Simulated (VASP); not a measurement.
# ScIr3 (Pm-3m) in VASP: a series of runs

The runs below take ScIr3 through single point, relaxation of cell and atoms, with PBEsol.

Program: VASP 6.6.1. These are calculated values, not measurements. Logs are shortened: lines on timing, memory, paths and dates and some standing lists are left out, and cuts for length are marked.

## 1. The cell of the first run

The structure is cubic, space group Pm-3m (No. 221). The conventional cell has a = 3.896 Å, b = 3.896 Å, c = 3.896 Å, α = 90.00°, β = 90.00°, γ = 90.00°. Sc (site symmetry m-3m) has 12 Ir at 2.75 Å within 3.6 Å. Within 3.6 Å of Ir (site symmetry 4/mmm) lie 4 Sc at 2.75 Å and 8 Ir at 2.75 Å.

## 2. Single point, PBEsol

Contents of INCAR:

```
SYSTEM = ScIr3
ALGO = Fast
EDIFF = 1E-6
ENCUT = 520
GGA = PS
ISIF = 2
ISMEAR = 1
LASPH = .TRUE.
LCHARG = .FALSE.
LREAL = .FALSE.
LWAVE = .FALSE.
NBANDS = 27
NELM = 100
PREC = Accurate
SIGMA = 0.1
```

Contents of KPOINTS:

```
k-points
0
G
  6 6 6
  0 0 0
```

Contents of POSCAR:

```
ScIr3
1.0
    3.8958252771      0.0000000000      0.0000000000
    0.0000000000      3.8958252771      0.0000000000
    0.0000000000      0.0000000000      3.8958252771
Sc Ir
1 3
Direct
    0.0000000000      0.0000000000      0.0000000000
    0.0000000000      0.5000000000      0.5000000000
    0.5000000000      0.5000000000      0.0000000000
    0.5000000000      0.0000000000      0.5000000000
```

Potentials or basis: VASP PAW PBE potentials, release 64 (Sc_sv, Ir).

On the command line:

```bash
$ cat potpaw_PBE.64/Sc_sv/POTCAR potpaw_PBE.64/Ir/POTCAR > POTCAR
$ mpirun -np 1 vasp_std > vasp.out
```

OUTCAR:

```text
SYSTEM = ScIr3
   EDIFF = 1E-6
   ENCUT = 520
   GGA = PS
   ISIF = 2
   ISMEAR = 1
   LASPH = .TRUE.
   LREAL = .FALSE.
   NELM = 100
   PREC = Accurate

 ion  position               nearest neighbor table
   1  0.000  0.000  0.000-   2 2.75   3 2.75   4 2.75   2 2.75   4 2.75   2 2.75   3 2.75   2 2.75
                             3 2.75   4 2.75   4 2.75   3 2.75
   2  0.000  0.500  0.500-   1 2.75   3 2.75   4 2.75   1 2.75   3 2.75   1 2.75   4 2.75   1 2.75
                             3 2.75   4 2.75   3 2.75   4 2.75
   3  0.500  0.500  0.000-   1 2.75   2 2.75   4 2.75   2 2.75   4 2.75   1 2.75   4 2.75   4 2.75
                             1 2.75   2 2.75   2 2.75   1 2.75
   4  0.500  0.000  0.500-   1 2.75   2 2.75   3 2.75   1 2.75   3 2.75   2 2.75   3 2.75   3 2.75
                             1 2.75   2 2.75   1 2.75   2 2.75

  LATTYP: Found a simple cubic cell.
 ALAT       =     3.8958252771

  Lattice vectors:

 A1 = (   3.8958252771,   0.0000000000,   0.0000000000)
 A2 = (   0.0000000000,   3.8958252771,   0.0000000000)
 A3 = (   0.0000000000,   0.0000000000,   3.8958252771)

Analysis of symmetry for initial positions (statically):
=====================================================================
 Subroutine PRICEL returns:
 Original cell was already a primitive cell.

 Routine SETGRP: Setting up the symmetry group for a
 simple cubic supercell.

 Subroutine GETGRP returns: Found 48 space group operations
 (whereof 48 operations were pure point group operations)
 out of a pool of 48 trial point group operations.

The static configuration has the point symmetry O_h .

Analysis of symmetry for dynamics (positions and initial velocities):
=====================================================================
 Subroutine PRICEL returns:
 Original cell was already a primitive cell.

 Routine SETGRP: Setting up the symmetry group for a
 simple cubic supercell.

 Subroutine GETGRP returns: Found 48 space group operations
 (whereof 48 operations were pure point group operations)
 out of a pool of 48 trial point group operations.

The dynamic configuration has the point symmetry O_h .

 Subroutine INISYM returns: Found 48 space group operations
 (whereof 48 operations are pure point group operations),
 and found     1 'primitive' translations

----------------------------------------------------------------------------------------

                                     Primitive cell

  volume of cell :      59.1287

  direct lattice vectors                    reciprocal lattice vectors
     3.895825277  0.000000000  0.000000000     0.256685023  0.000000000  0.000000000
     0.000000000  3.895825277  0.000000000     0.000000000  0.256685023  0.000000000
     0.000000000  0.000000000  3.895825277     0.000000000  0.000000000  0.256685023

  length of vectors
     3.895825277  3.895825277  3.895825277     0.256685023  0.256685023  0.256685023

  position of ions in fractional coordinates (direct lattice)
     0.000000000  0.000000000  0.000000000
     0.000000000  0.500000000  0.500000000
     0.500000000  0.500000000  0.000000000
     0.500000000  0.000000000  0.500000000

  ion indices of the primitive-cell ions
   primitive index   ion index
                 1           1
                 2           2
                 3           3
                 4           4

----------------------------------------------------------------------------------------

 KPOINTS: k-points

Automatic generation of k-mesh.
 Grid dimensions read from file:
 generate k-points for:    6    6    6

 Generating k-lattice:

  Cartesian coordinates                     Fractional coordinates (reciprocal lattice)
     0.042780837  0.000000000  0.000000000     0.166666667  0.000000000  0.000000000
     0.000000000  0.042780837  0.000000000     0.000000000  0.166666667  0.000000000
     0.000000000  0.000000000  0.042780837     0.000000000  0.000000000  0.166666667

  Length of vectors
     0.042780837  0.042780837  0.042780837

  Shift w.r.t. Gamma in fractional coordinates (k-lattice)
     0.000000000  0.000000000  0.000000000

 Subroutine IBZKPT returns following result:
 ===========================================

 Found     20 irreducible k-points:

 Following reciprocal coordinates:
            Coordinates               Weight
  0.000000  0.000000  0.000000      1.000000
  0.166667  0.000000  0.000000      6.000000
  0.333333  0.000000  0.000000      6.000000
  0.500000  0.000000  0.000000      3.000000
  0.166667  0.166667  0.000000     12.000000
  0.333333  0.166667  0.000000     24.000000
[... 12 lines left out ...]
  0.500000  0.500000  0.333333      6.000000
  0.500000  0.500000  0.500000      1.000000
   k-points           NKPTS =     20   k-points in BZ     NKDIM =     20   number of bands    NBANDS=     27
   number of dos      NEDOS =    301   number of ions     NIONS =      4
   total plane-waves  NPLWV =  27000
   dimension x,y,z NGX =    30 NGY =   30 NGZ =   30
   dimension x,y,z NGXF=    60 NGYF=   60 NGZF=   60
   ions per type =               1   3
   NGX,Y,Z   is equivalent  to a cutoff of  12.80, 12.80, 12.80 a.u.
   NGXF,Y,Z  is equivalent  to a cutoff of  25.60, 25.60, 25.60 a.u.
 SYSTEM =  ScIr3
   PREC   = accura    normal or accurate (medium, high low for compatibility)
   ISTART =      0    job   : 0-new  1-cont  2-samecut
   ICHARG =      2    charge: 1-file 2-atom 10-const
   ISPIN  =      1    spin polarized calculation?
   LNONCOLLINEAR =      F non collinear calculations
   LSORBIT =      F    spin-orbit coupling
   LASPH  =      T    aspherical Exc in radial PAW
   ENCUT  =  520.0 eV  38.22 Ry    6.18 a.u.   7.24  7.24  7.24*2*pi/ulx,y,z
   NELM   =    100;   NELMIN=  2; NELMDL= -5     # of ELM steps
   EDIFF  = 0.1E-05   stopping-criterion for ELM
   LREAL  =      F    real-space projection
   EDIFFG = 0.1E-04   stopping-criterion for IOM
   NSW    =      0    number of steps for IOM
   IBRION =     -1    ionic relax: 0-MD 1-quasi-New 2-CG
   NFREE  =      0    steps in history (QN), initial steepest desc. (CG)
   ISIF   =      2    stress and relaxation
   ISYM   =      2    0-nonsym 1-usesym 2-fastsym
   POTIM  = 0.5000    time-step for ionic-motion
   TEBEG  =    0.0;   TEEND  =   0.0 temperature during run
   PSTRESS=    0.0 pullay stress
   NELECT =      38.0000    total number of electrons
   NUPDOWN=      -1.0000    fix difference up-down
   EMIN   =  10.00;   EMAX   =-10.00  energy-range for DOS
   EFERMI =   0.00;   METHOD = LEGACY
   ISMEAR =     1;   SIGMA  =   0.10  broadening in eV -4-tet -1-fermi 0-gaus
   EFERMI_NEDOS =   21; number of points for ismear=-14 and -15
   IALGO  =     68    algorithm
   IMIX   =      4    mixing-type and parameters
     AMIX     =   0.40;   BMIX     =  1.00
     AMIX_MAG =   1.60;   BMIX_MAG =  1.00
  volume/ion in A,a.u.               =      14.78        99.76
  Fermi-wavevector in a.u.,A,eV,Ry     =   1.412765  2.669739 27.155931  1.995905
  Thomas-Fermi vector in A             =   2.534480
   LORBIT       =      0    0 simple, 1 ext, 2 COOP (PROOUT), +10 PAW based schemes
   GGA     = PS    functional components
   LHFCALC =     F    Hartree Fock is set to
   AEXX    =    0.0000 exact exchange contribution
   IVDW    =     0    specifies the selected vdW correction
   LEPSILON=     F    determine dielectric tensor
   LRPA    =     F    only Hartree local field effects (RPA)
 non-spin polarized calculation
 RMM-DIIS sequential band-by-band and
 Methfessel and Paxton  Order N= 1 SIGMA  =   0.10
  energy-cutoff  :      520.00
  volume of cell :       59.13
 maximum number of plane-waves:      1622
 NGX is ok and might be reduce to    30
   NGX = 15   NGY = 15   NGZ = 15

 number of electron      37.9999987 magnetization

 Free energy of the ion-electron system (eV)
  ---------------------------------------------------
  ext. energy  EPLUGINS =         0.00000000
  ---------------------------------------------------
  free energy    TOTEN  =       -38.47229382 eV

  energy without entropy =      -38.47293357  energy(sigma->0) =      -38.47250707

 E-fermi :   8.3079     XC(G=0): -13.4515

 val. band max:        8.3042404979   @ k =   0.5000   0.1667   0.0000
 cond. band min:       8.3465722733   @ k =   0.5000   0.3333   0.3333
 fundamental gap:      0.0423317754
 Fermi energy:         8.3078658401

 k-point     1 :       0.0000    0.0000    0.0000
  band No.  band energies     occupation
      1     -39.5983      2.00000
      2     -18.4086      2.00000
      3     -18.4086      2.00000
      4     -18.4086      2.00000
      5      -0.9080      2.00000
      6       2.0026      2.00000
[... 19 lines left out ...]
     26      13.8997      0.00000
     27      13.8997      0.00000

 k-point     2 :       0.1667    0.0000    0.0000
  band No.  band energies     occupation
      1     -39.5968      2.00000
      2     -18.4300      2.00000
      3     -18.4125      2.00000
      4     -18.4125      2.00000
      5      -0.5234      2.00000
      6       2.2550      2.00000
[... 19 lines left out ...]
     26      13.8769      0.00000
     27      14.5209      0.00000

 k-point     3 :       0.3333    0.0000    0.0000
  band No.  band energies     occupation
      1     -39.5937      2.00000
      2     -18.4724      2.00000
      3     -18.4201      2.00000
      4     -18.4201      2.00000
      5       0.5013      2.00000
      6       2.7705      2.00000
[... 19 lines left out ...]
     26      13.8377      0.00000
     27      16.5260      0.00000

 k-point     4 :       0.5000    0.0000    0.0000
  band No.  band energies     occupation
      1     -39.5922      2.00000
      2     -18.4934      2.00000
      3     -18.4239      2.00000
      4     -18.4239      2.00000
      5       1.3550      2.00000
      6       2.7942      2.00000
[... 19 lines left out ...]
     26      13.8209      0.00000
     27      16.7756      0.00000
[... 396 lines left out ...]
      4     -18.4379      2.00000
      5       1.9612      2.00000
      6       2.2761      2.00000
[... 19 lines left out ...]
     26      13.0530      0.00000
     27      13.7559      0.00000

 k-point    19 :       0.5000    0.5000    0.3333
  band No.  band energies     occupation
      1     -39.5912      2.00000
      2     -18.4487      2.00000
      3     -18.4487      2.00000
      4     -18.4410      2.00000
      5       2.0813      2.00000
      6       2.0813      2.00000
[... 19 lines left out ...]
     26      12.9122      0.00000
     27      13.1925      0.00000

 k-point    20 :       0.5000    0.5000    0.5000
  band No.  band energies     occupation
      1     -39.5916      2.00000
      2     -18.4422      2.00000
      3     -18.4422      2.00000
      4     -18.4422      2.00000
      5       1.8489      2.00000
      6       1.8489      2.00000
[... 19 lines left out ...]
     26      12.2846      0.00000
     27      13.2538      0.00000

------------------------ aborting loop because EDIFF is reached ----------------------------------------

  FORCE on cell =-STRESS in cart. coord.  units (eV):
  Direction    XX          YY          ZZ          XY          YZ          ZX
  --------------------------------------------------------------------------------------
  -------------------------------------------------------------------------------------
  Total        0.2952086      0.2952086      0.2952086     -0.0000000     -0.0000000     -0.0000000
  in kB        7.9991018      7.9991018      7.9991018     -0.0000000     -0.0000000     -0.0000000
  external PRESSURE =       7.9991018 kB  Pullay stress =       0.0000000 kB

 VOLUME and BASIS-vectors are now :
 -----------------------------------------------------------------------------
  energy-cutoff  :      520.00
  volume of cell :       59.13
      direct lattice vectors                 reciprocal lattice vectors
     3.895825277  0.000000000  0.000000000     0.256685023  0.000000000  0.000000000
     0.000000000  3.895825277  0.000000000     0.000000000  0.256685023  0.000000000
     0.000000000  0.000000000  3.895825277     0.000000000  0.000000000  0.256685023

 POSITION                                       TOTAL-FORCE (eV/Angst)
 -----------------------------------------------------------------------------------
      0.00000      0.00000      0.00000         0.000000      0.000000      0.000000
      0.00000      1.94791      1.94791         0.000000      0.000000      0.000000
      1.94791      1.94791      0.00000         0.000000      0.000000      0.000000
      1.94791      0.00000      1.94791         0.000000      0.000000      0.000000
 -----------------------------------------------------------------------------------
    total drift:                                0.000000      0.000000     -0.000000

  FREE ENERGIE OF THE ION-ELECTRON SYSTEM (eV)
  ---------------------------------------------------
  free  energy   TOTEN  =       -38.4722938160 eV

  energy  without entropy=      -38.4729335669  energy(sigma->0) =      -38.47250707
```

It took 18 s on 1 thread of Intel Xeon 6975P-C (Granite Rapids), shared host; peak memory 0.18 GiB.

Results:

```
Free energy            : -38.4723 eV
Pressure               : 0.8 GPa
Band gap on the k mesh : zero (bands 19 and 20 overlap by 2.68 eV)
```

Levels at points of the mesh, in eV from the Fermi level:
```tsv
k point	band 15	band 16	band 17	band 18	band 19	band 20	band 21	band 22	band 23	band 24
(0.00, 0.00, 0.00)	0.16	0.16	1.53	2.07	2.07	2.07	3.00	3.00	3.00	4.53
(0.50, 0.00, 0.00)	-2.04	-1.71	-0.99	-0.94	-0.94	0.48	2.08	2.44	2.44	3.47
(0.50, 0.50, 0.00)	-2.61	-1.60	-1.55	-1.55	-0.70	-0.61	-0.44	3.11	3.11	3.50
(0.50, 0.50, 0.50)	-1.18	-1.18	-0.15	0.86	0.86	0.86	1.54	1.54	1.54	3.98
```

Caveat: the PAW data sets were made with another functional, which shifts forces and pressure a little; spin-orbit coupling is left out, which moves the levels of the heavy elements.

## 3. Relaxation of cell and atoms, PBEsol

This run uses another cell than the first one, of 15.15 Å³/atom.

Contents of INCAR:

```
ALGO = Fast
EDIFF = 1E-6
EDIFFG = -0.01
ENCUT = 600
GGA = PS
IBRION = 2
ISIF = 3
ISMEAR = 1
LASPH = True
LCHARG = False
LREAL = False
LWAVE = False
NELM = 100
NSW = 60
PREC = Accurate
SIGMA = 0.1
```

Contents of KPOINTS:

```
k-points
0
Gamma
  6 6 6
```

Contents of POSCAR:

```
ScIr3
1.0
    3.9276704000      0.0000000000      0.0000000000
    0.0000000000      3.9276704000      0.0000000000
    0.0000000000      0.0000000000      3.9276704000
Sc Ir
1 3
Direct
    0.0000000000      0.0000000000      0.0000000000
    0.0000000000      0.5000000000      0.5000000000
    0.5000000000      0.5000000000      0.0000000000
    0.5000000000      0.0000000000      0.5000000000
```

Potentials or basis: VASP PAW PBE potentials, release 64 (Sc_sv, Ir).

On the command line:

```bash
$ cat potpaw_PBE.64/Sc_sv/POTCAR potpaw_PBE.64/Ir/POTCAR > POTCAR
$ mpirun -np 1 vasp_std > vasp.out
```

Run time: 43 s. Hardware: 1 thread of Intel Xeon 6975P-C (Granite Rapids), shared host; peak memory 0.2 GiB.

Results (log left out):

| Item | Value |
| --- | --- |
| Free energy | -38.4735 eV |
| Relaxed volume | 14.83 Å³/atom |
| Relaxed cell | a = 3.900 Å, b = 3.900 Å, c = 3.900 Å, α = 90.00°, β = 90.00°, γ = 90.00° |
| Space group after relaxing (to 0.1 Å) | Pm-3m (No. 221) |
| Energy gained by relaxing | 5.7 meV/atom |
| Ionic steps | 3 |
| Pressure after relaxing | -0.1 GPa |
| Band gap on the k mesh | zero (bands 19 and 20 overlap by 2.66 eV) |

Step by step:
```csv
step,energy change (eV),largest force (eV/Å),pressure (GPa),volume (Å³)
1,0.0000,0.0000,-5.55,60.59
2,0.1425,0.0000,17.42,56.10
3,-0.0226,0.0000,-0.09,59.34
```

Final structure:
```xyz
4
Lattice="3.9004 0.0000 0.0000 0.0000 3.9004 0.0000 0.0000 0.0000 3.9004" Properties=species:S:1:pos:R:3 pbc="T T T"
Sc    0.0000    0.0000    0.0000
Ir    0.0000    1.9502    1.9502
Ir    1.9502    1.9502    0.0000
Ir    1.9502    0.0000    1.9502
```

Levels at points of the mesh, in eV from the Fermi level:
| k point | band 17 | band 18 | band 19 | band 20 | band 21 | band 22 |
| --- | --- | --- | --- | --- | --- | --- |
| (0.00, 0.00, 0.00) | 1.52 | 2.06 | 2.06 | 2.06 | 2.99 | 2.99 |
| (0.50, 0.00, 0.00) | -0.98 | -0.93 | -0.93 | 0.48 | 2.06 | 2.44 |
| (0.50, 0.50, 0.00) | -1.54 | -1.54 | -0.69 | -0.60 | -0.43 | 3.11 |
| (0.50, 0.50, 0.50) | -0.14 | 0.85 | 0.85 | 0.85 | 1.53 | 1.53 |

Caveat: the PAW data sets were made with another functional, which shifts forces and pressure a little; spin-orbit coupling is left out, which moves the levels of the heavy elements.

The gap in the log of VASP goes by the Fermi energy; the results here count the filled bands.